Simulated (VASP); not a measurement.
# TaTi3 (Pm-3m) in VASP: a series of runs

Aim: see how the results for TaTi3 move with the level of theory and the settings. Levels: PBEsol, PBEsol+D3(BJ), LDA. Tasks: relaxation of cell and atoms.

Everything below comes from runs of VASP 6.6.1. Logs are shortened: lines on timing, memory, paths and dates and some standing lists are left out, and cuts for length are marked.

## (1) Starting point

The structure is cubic, space group Pm-3m (No. 221). Conventional cell: a = 4.133 Å, b = 4.133 Å, c = 4.133 Å, α = 90.00°, β = 90.00°, γ = 90.00°. Ti (site symmetry 4/mmm) has 8 Ti at 2.92 Å and 4 Ta at 2.92 Å as nearest neighbours. Ta (site symmetry m-3m) has 12 Ti at 2.92 Å as nearest neighbours.

The cell comes from a database or a generator and needn't be the stable form of this composition.

## (2) Relaxation of cell and atoms, PBEsol

INCAR

```
  PREC = Accurate
  ENCUT = 600
  EDIFF = 1E-6
  ISMEAR = -1
  SIGMA = 0.05
  LREAL = F
  LASPH = T
  NELM = 100
  ALGO = Normal
  ISIF = 3
  LWAVE = F
  LCHARG = F
  GGA = PS
  IBRION = 2
  NSW = 80
  EDIFFG = -0.01
```

KPOINTS

```
Automatic mesh
0
Gamma
  6 6 6
```

POSCAR

```
TaTi3
1.0
    4.1330540000      0.0000000000      0.0000000000
    0.0000000000      4.1330540000      0.0000000000
    0.0000000000      0.0000000000      4.1330540000
Ti Ta
3 1
Direct
    0.0000000000      0.5000000000      0.5000000000
    0.5000000000      0.0000000000      0.5000000000
    0.5000000000      0.5000000000      0.0000000000
    0.0000000000      0.0000000000      0.0000000000
```

Potentials or basis: VASP PAW PBE potentials, release 64 (Ti_sv, Ta_pv).

The run is started by

```
cat potpaw_PBE.64/Ti_sv/POTCAR potpaw_PBE.64/Ta_pv/POTCAR > POTCAR
mpirun -np 1 vasp_std > vasp.out
```

OUTCAR:

```text
PREC = Accurate
   ENCUT = 600
   EDIFF = 1E-6
   ISMEAR = -1
   LREAL = F
   LASPH = T
   NELM = 100
   ISIF = 3
   GGA = PS
   IBRION = 2
   NSW = 80
   EDIFFG = -0.01

 ion  position               nearest neighbor table
   1  0.000  0.500  0.500-   4 2.92   4 2.92   4 2.92   4 2.92
   2  0.500  0.000  0.500-   4 2.92   4 2.92   4 2.92   4 2.92
   3  0.500  0.500  0.000-   4 2.92   4 2.92   4 2.92   4 2.92
   4  0.000  0.000  0.000-   1 2.92   2 2.92   3 2.92   1 2.92   2 2.92   1 2.92   3 2.92   1 2.92
                             2 2.92   3 2.92   2 2.92   3 2.92

  LATTYP: Found a simple cubic cell.
 ALAT       =     4.1330540000

  Lattice vectors:

 A1 = (   4.1330540000,   0.0000000000,   0.0000000000)
 A2 = (   0.0000000000,   4.1330540000,   0.0000000000)
 A3 = (   0.0000000000,   0.0000000000,   4.1330540000)

Analysis of symmetry for initial positions (statically):
=====================================================================
 Subroutine PRICEL returns:
 Original cell was already a primitive cell.

 Routine SETGRP: Setting up the symmetry group for a
 simple cubic supercell.

 Subroutine GETGRP returns: Found 48 space group operations
 (whereof 48 operations were pure point group operations)
 out of a pool of 48 trial point group operations.

The static configuration has the point symmetry O_h .

Analysis of symmetry for dynamics (positions and initial velocities):
=====================================================================
 Subroutine PRICEL returns:
 Original cell was already a primitive cell.

 Routine SETGRP: Setting up the symmetry group for a
 simple cubic supercell.

 Subroutine GETGRP returns: Found 48 space group operations
 (whereof 48 operations were pure point group operations)
 out of a pool of 48 trial point group operations.

The dynamic configuration has the point symmetry O_h .

 Subroutine INISYM returns: Found 48 space group operations
 (whereof 48 operations are pure point group operations),
 and found     1 'primitive' translations

----------------------------------------------------------------------------------------

                                     Primitive cell

  volume of cell :      70.6014

  direct lattice vectors                    reciprocal lattice vectors
     4.133054000  0.000000000  0.000000000     0.241951835  0.000000000  0.000000000
     0.000000000  4.133054000  0.000000000     0.000000000  0.241951835  0.000000000
     0.000000000  0.000000000  4.133054000     0.000000000  0.000000000  0.241951835

  length of vectors
     4.133054000  4.133054000  4.133054000     0.241951835  0.241951835  0.241951835

  position of ions in fractional coordinates (direct lattice)
     0.000000000  0.500000000  0.500000000
     0.500000000  0.000000000  0.500000000
     0.500000000  0.500000000  0.000000000
     0.000000000  0.000000000  0.000000000

  ion indices of the primitive-cell ions
   primitive index   ion index
                 1           1
                 2           2
                 3           3
                 4           4

----------------------------------------------------------------------------------------

 KPOINTS: Automatic mesh

Automatic generation of k-mesh.
 Grid dimensions read from file:
 generate k-points for:    6    6    6

 Generating k-lattice:

  Cartesian coordinates                     Fractional coordinates (reciprocal lattice)
     0.040325306  0.000000000  0.000000000     0.166666667  0.000000000  0.000000000
     0.000000000  0.040325306  0.000000000     0.000000000  0.166666667  0.000000000
     0.000000000  0.000000000  0.040325306     0.000000000  0.000000000  0.166666667

  Length of vectors
     0.040325306  0.040325306  0.040325306

  Shift w.r.t. Gamma in fractional coordinates (k-lattice)
     0.000000000  0.000000000  0.000000000

 Subroutine IBZKPT returns following result:
 ===========================================

 Found     20 irreducible k-points:

 Following reciprocal coordinates:
            Coordinates               Weight
  0.000000  0.000000  0.000000      1.000000
  0.166667  0.000000  0.000000      6.000000
  0.333333  0.000000  0.000000      6.000000
  0.500000  0.000000  0.000000      3.000000
  0.166667  0.166667  0.000000     12.000000
  0.333333  0.166667  0.000000     24.000000
[... 12 lines left out ...]
  0.500000  0.500000  0.333333      6.000000
  0.500000  0.500000  0.500000      1.000000
   k-points           NKPTS =     20   k-points in BZ     NKDIM =     20   number of bands    NBANDS=     28
   number of dos      NEDOS =    301   number of ions     NIONS =      4
   total plane-waves  NPLWV =  46656
   dimension x,y,z NGX =    36 NGY =   36 NGZ =   36
   dimension x,y,z NGXF=    72 NGYF=   72 NGZF=   72
   ions per type =               3   1
   NGX,Y,Z   is equivalent  to a cutoff of  14.48, 14.48, 14.48 a.u.
   NGXF,Y,Z  is equivalent  to a cutoff of  28.96, 28.96, 28.96 a.u.
 SYSTEM =  unknown system
   PREC   = accura    normal or accurate (medium, high low for compatibility)
   ISTART =      0    job   : 0-new  1-cont  2-samecut
   ICHARG =      2    charge: 1-file 2-atom 10-const
   ISPIN  =      1    spin polarized calculation?
   LNONCOLLINEAR =      F non collinear calculations
   LSORBIT =      F    spin-orbit coupling
   LASPH  =      T    aspherical Exc in radial PAW
   ENCUT  =  600.0 eV  44.10 Ry    6.64 a.u.   8.25  8.25  8.25*2*pi/ulx,y,z
   NELM   =    100;   NELMIN=  2; NELMDL= -5     # of ELM steps
   EDIFF  = 0.1E-05   stopping-criterion for ELM
   LREAL  =      F    real-space projection
   EDIFFG = -.1E-01   stopping-criterion for IOM
   NSW    =     80    number of steps for IOM
   IBRION =      2    ionic relax: 0-MD 1-quasi-New 2-CG
   NFREE  =      1    steps in history (QN), initial steepest desc. (CG)
   ISIF   =      3    stress and relaxation
   ISYM   =      2    0-nonsym 1-usesym 2-fastsym
   POTIM  = 0.5000    time-step for ionic-motion
   TEBEG  =    0.0;   TEEND  =   0.0 temperature during run
   PSTRESS=    0.0 pullay stress
   NELECT =      47.0000    total number of electrons
   NUPDOWN=      -1.0000    fix difference up-down
   EMIN   =  10.00;   EMAX   =-10.00  energy-range for DOS
   EFERMI =   0.00;   METHOD = LEGACY
   ISMEAR =    -1;   SIGMA  =   0.05  broadening in eV -4-tet -1-fermi 0-gaus
   EFERMI_NEDOS =   21; number of points for ismear=-14 and -15
   IALGO  =     38    algorithm
   IMIX   =      4    mixing-type and parameters
     AMIX     =   0.40;   BMIX     =  1.00
     AMIX_MAG =   1.60;   BMIX_MAG =  1.00
  volume/ion in A,a.u.               =      17.65       119.11
  Fermi-wavevector in a.u.,A,eV,Ry     =   1.429452  2.701273 27.801250  2.043334
  Thomas-Fermi vector in A             =   2.549404
   LORBIT       =      0    0 simple, 1 ext, 2 COOP (PROOUT), +10 PAW based schemes
   GGA     = PS    functional components
   LHFCALC =     F    Hartree Fock is set to
   AEXX    =    0.0000 exact exchange contribution
   IVDW    =     0    specifies the selected vdW correction
   LEPSILON=     F    determine dielectric tensor
   LRPA    =     F    only Hartree local field effects (RPA)
 conjugate gradient relaxation of ions
 non-spin polarized calculation
  energy-cutoff  :      600.00
  volume of cell :       70.60
 maximum number of plane-waves:      2376
 NGX is ok and might be reduce to    36
   NGX = 17   NGY = 17   NGZ = 17

--------------------------------------- Ionic step        1  -------------------------------------------

 number of electron      47.0000007 magnetization

 Free energy of the ion-electron system (eV)
  ---------------------------------------------------
  ext. energy  EPLUGINS =         0.00000000
  ---------------------------------------------------
  free energy    TOTEN  =       -37.17228434 eV

  energy without entropy =      -37.12462169  energy(sigma->0) =      -37.14845302

------------------------ aborting loop because EDIFF is reached ----------------------------------------

  FORCE on cell =-STRESS in cart. coord.  units (eV):
  Direction    XX          YY          ZZ          XY          YZ          ZX
  --------------------------------------------------------------------------------------
  -------------------------------------------------------------------------------------
  Total       -2.3792363     -2.3792363     -2.3792363     -0.0000000      0.0000000     -0.0000000
  in kB      -53.9926835    -53.9926835    -53.9926835     -0.0000000      0.0000000     -0.0000000
  external PRESSURE =     -53.9926835 kB  Pullay stress =       0.0000000 kB

 VOLUME and BASIS-vectors are now :
 -----------------------------------------------------------------------------
  energy-cutoff  :      600.00
  volume of cell :       70.60
      direct lattice vectors                 reciprocal lattice vectors
     4.133054000  0.000000000  0.000000000     0.241951835  0.000000000  0.000000000
     0.000000000  4.133054000  0.000000000     0.000000000  0.241951835  0.000000000
     0.000000000  0.000000000  4.133054000     0.000000000  0.000000000  0.241951835
[... 39 lines left out ...]
 POSITION                                       TOTAL-FORCE (eV/Angst)
 -----------------------------------------------------------------------------------
      0.00000      2.00723      2.00723        -0.000000     -0.000000      0.000000
      2.00723     -0.00000      2.00723         0.000000      0.000000      0.000000
      2.00723      2.00723     -0.00000        -0.000000     -0.000000      0.000000
      0.00000      0.00000      0.00000         0.000000     -0.000000      0.000000
 -----------------------------------------------------------------------------------
    total drift:                                0.000000      0.000000      0.000000

  FREE ENERGIE OF THE ION-ELECTRON SYSTEM (eV)
  ---------------------------------------------------
  free  energy   TOTEN  =       -37.1632862109 eV

  energy  without entropy=      -37.1237290912  energy(sigma->0) =      -37.14350765

--------------------------------------- Ionic step        3  -------------------------------------------

 number of electron      47.0000006 magnetization

 Free energy of the ion-electron system (eV)
  ---------------------------------------------------
  ext. energy  EPLUGINS =         0.00000000
  ---------------------------------------------------
  free energy    TOTEN  =       -37.22339593 eV

  energy without entropy =      -37.18086246  energy(sigma->0) =      -37.20212920

 E-fermi :   7.8558     XC(G=0): -12.1032

 val. band max:        7.8304444937   @ k =   0.3333   0.3333   0.1667
 cond. band min:       7.9432994148   @ k =   0.3333   0.3333   0.0000
 fundamental gap:      0.1128549211
 Fermi energy:         7.8557778701

 k-point     1 :       0.0000    0.0000    0.0000
  band No.  band energies     occupation
      1     -48.5752      2.00000
      2     -48.4369      2.00000
      3     -48.4369      2.00000
      4     -26.1122      2.00000
      5     -26.1122      2.00000
      6     -26.1122      2.00000
[... 20 lines left out ...]
     27      10.5113      0.00000
[... 610 lines left out ...]
 POSITION                                       TOTAL-FORCE (eV/Angst)
 -----------------------------------------------------------------------------------
      0.00000      2.03775      2.03775        -0.000000     -0.000000      0.000000
      2.03775     -0.00000      2.03775         0.000000      0.000000      0.000000
      2.03775      2.03775     -0.00000        -0.000000     -0.000000      0.000000
      0.00000      0.00000      0.00000        -0.000000     -0.000000      0.000000
 -----------------------------------------------------------------------------------
    total drift:                                0.000000      0.000000      0.000000

  FREE ENERGIE OF THE ION-ELECTRON SYSTEM (eV)
  ---------------------------------------------------
  free  energy   TOTEN  =       -37.2233959299 eV

  energy  without entropy=      -37.1808624637  energy(sigma->0) =      -37.20212920

 reached required accuracy - stopping structural energy minimisation
```

Run time: 60 s. Hardware: 1 thread of Intel Xeon 6975P-C (Granite Rapids), shared host; peak memory 0.24 GiB.

What came out:

- Free energy: -37.2234 eV
- Relaxed volume: 16.92 Å³/atom
- Relaxed cell: a = 4.076 Å, b = 4.076 Å, c = 4.076 Å, α = 90.00°, β = 90.00°, γ = 90.00°
- Space group after relaxing (to 0.05 Å): Pm-3m (No. 221)
- Energy gained by relaxing: 12.8 meV/atom
- Ionic steps: 3
- Pressure after relaxing: 0.0 GPa
- Band gap on the k mesh: none (metal or under the smearing width)

The path:
| step | energy change (eV) | largest force (eV/Å) | pressure (GPa) | volume (Å³) |
| --- | --- | --- | --- | --- |
| 1 | 0.0000 | 0.0000 | -5.40 | 70.60 |
| 2 | 0.0090 | 0.0000 | 6.70 | 64.70 |
| 3 | -0.0511 | 0.0000 | -0.04 | 67.69 |

Final structure:
```
CELL_PARAMETERS angstrom
4.07551 0.00000 0.00000
0.00000 4.07551 0.00000
0.00000 0.00000 4.07551
ATOMIC_POSITIONS crystal
Ti 0.00000 0.50000 0.50000
Ti 0.50000 0.00000 0.50000
Ti 0.50000 0.50000 0.00000
Ta 0.00000 0.00000 0.00000
```

Levels at points of the mesh, in eV from the Fermi level:
```tsv
k point	band 21	band 22	band 23	band 24	band 25	band 26
(0.00, 0.00, 0.00)	-2.32	-2.32	0.77	0.77	0.77	2.66
(0.50, 0.00, 0.00)	-0.87	-0.87	-0.71	-0.41	-0.41	1.06
(0.50, 0.50, 0.00)	-0.84	-0.64	-0.46	-0.32	-0.28	-0.15
(0.50, 0.50, 0.50)	0.47	0.62	0.64	0.64	0.64	0.66
```

Caveat: the PAW data sets were made with another functional, which shifts forces and pressure a little. Spin-orbit coupling is left out, which matters for the levels of Ta.

## (3) Relaxation of cell and atoms, PBEsol+D3(BJ)

INCAR

```
SYSTEM = TaTi3
ALGO = Normal ; EDIFF = 1E-6
EDIFFG = -0.01 ; ENCUT = 600
GGA = PS ; IBRION = 2
ISIF = 3 ; ISMEAR = -1
IVDW = 12 ; LASPH = .TRUE.
LCHARG = .FALSE. ; LREAL = .FALSE.
LWAVE = .FALSE. ; NELM = 80
NSW = 80 ; PREC = Accurate
SIGMA = 0.05
```

KPOINTS

```
k-points
0
G
  6 6 6
  0 0 0
```

POSCAR is that of step 2.

Potentials or basis: VASP PAW PBE potentials, release 64 (Ti_sv, Ta_pv).

The run is started by

```
cat potpaw_PBE.64/Ti_sv/POTCAR potpaw_PBE.64/Ta_pv/POTCAR > POTCAR
mpirun -np 1 vasp_std > vasp.out
```

OUTCAR:

```text
SYSTEM = TaTi3
   EDIFF = 1E-6
   EDIFFG = -0.01
   ENCUT = 600
   GGA = PS
   IBRION = 2
   ISIF = 3
   ISMEAR = -1
   IVDW = 12
   LASPH = .TRUE.
   LREAL = .FALSE.
   NELM = 80
   NSW = 80
   PREC = Accurate
 IVDW          = 12

 ion  position               nearest neighbor table
   1  0.000  0.500  0.500-   4 2.92   4 2.92   4 2.92   4 2.92
   2  0.500  0.000  0.500-   4 2.92   4 2.92   4 2.92   4 2.92
   3  0.500  0.500  0.000-   4 2.92   4 2.92   4 2.92   4 2.92
   4  0.000  0.000  0.000-   1 2.92   2 2.92   3 2.92   1 2.92   2 2.92   1 2.92   3 2.92   1 2.92
                             2 2.92   3 2.92   2 2.92   3 2.92

  LATTYP: Found a simple cubic cell.
 ALAT       =     4.1330540000

  Lattice vectors:

 A1 = (   4.1330540000,   0.0000000000,   0.0000000000)
[... 173 lines left out ...]
  ext. energy  EPLUGINS =         0.00000000
  ---------------------------------------------------
  free energy    TOTEN  =       -37.17228434 eV

  energy without entropy =      -37.12462169  energy(sigma->0) =      -37.14845302

------------------------ aborting loop because EDIFF is reached ----------------------------------------

 Edisp (eV)   -2.50855

 E8    (eV) :    -1.7860
[... 117 lines left out ...]
--------------------------------------- Ionic step        4  -------------------------------------------

 number of electron      46.9999996 magnetization

 Free energy of the ion-electron system (eV)
  ---------------------------------------------------
  ext. energy  EPLUGINS =         0.00000000
  ---------------------------------------------------
  free energy    TOTEN  =       -37.16039770 eV

  energy without entropy =      -37.12087608  energy(sigma->0) =      -37.14063689

 E-fermi :   8.3478     XC(G=0): -12.3343

 val. band max:        8.3051392091   @ k =   0.3333   0.3333   0.1667
 cond. band min:       8.4296572756   @ k =   0.5000   0.5000   0.1667
 fundamental gap:      0.1245180664
 Fermi energy:         8.3478491337

 k-point     1 :       0.0000    0.0000    0.0000
  band No.  band energies     occupation
      1     -48.0068      2.00000
      2     -47.8399      2.00000
      3     -47.8399      2.00000
      4     -25.5728      2.00000
      5     -25.5728      2.00000
      6     -25.5728      2.00000
[... 644 lines left out ...]
  FREE ENERGIE OF THE ION-ELECTRON SYSTEM (eV)
  ---------------------------------------------------
  free  energy   TOTEN  =       -39.9034039742 eV

  energy  without entropy=      -39.8638823526  energy(sigma->0) =      -39.88364316

 reached required accuracy - stopping structural energy minimisation
```

Wall time 79 s (1 thread of Intel Xeon 6975P-C (Granite Rapids), shared host); peak memory 0.24 GiB.

Results:

```yaml
Free_energy: -39.9034 eV
Relaxed_volume: 16.16 Å³/atom
Relaxed_cell: a = 4.013 Å, b = 4.013 Å, c = 4.013 Å, α = 90.00°, β = 90.00°, γ = 90.00°
Space_group_after_relaxing_to_0.05_Å: Pm-3m (No. 221)
Energy_gained_by_relaxing: 55.6 meV/atom
Ionic_steps: 4
Pressure_after_relaxing: 0.0 GPa
Band_gap_on_the_k_mesh: none (metal or under the smearing width)
Dispersion_energy_per_atom: -0.686 eV
```

Step by step:
| step | energy change (eV) | largest force (eV/Å) | pressure (GPa) | volume (Å³) |
| --- | --- | --- | --- | --- |
| 1 | 0.0000 | 0.0000 | -11.16 | 70.60 |
| 2 | 0.0590 | 0.0000 | 16.44 | 58.77 |
| 3 | -0.2225 | 0.0000 | -0.26 | 64.74 |
| 4 | -0.2226 | 0.0000 | 0.01 | 64.63 |

Final structure:
```
CELL_PARAMETERS angstrom
4.01304 0.00000 0.00000
0.00000 4.01304 0.00000
0.00000 0.00000 4.01304
ATOMIC_POSITIONS crystal
Ti 0.00000 0.50000 0.50000
Ti 0.50000 0.00000 0.50000
Ti 0.50000 0.50000 0.00000
Ta 0.00000 0.00000 0.00000
```

Caveat: the PAW data sets were made with another functional, which shifts forces and pressure a little; pairwise dispersion overbinds metals, which lowers pressure and volume.

(Part 1 of 2 ends here.)
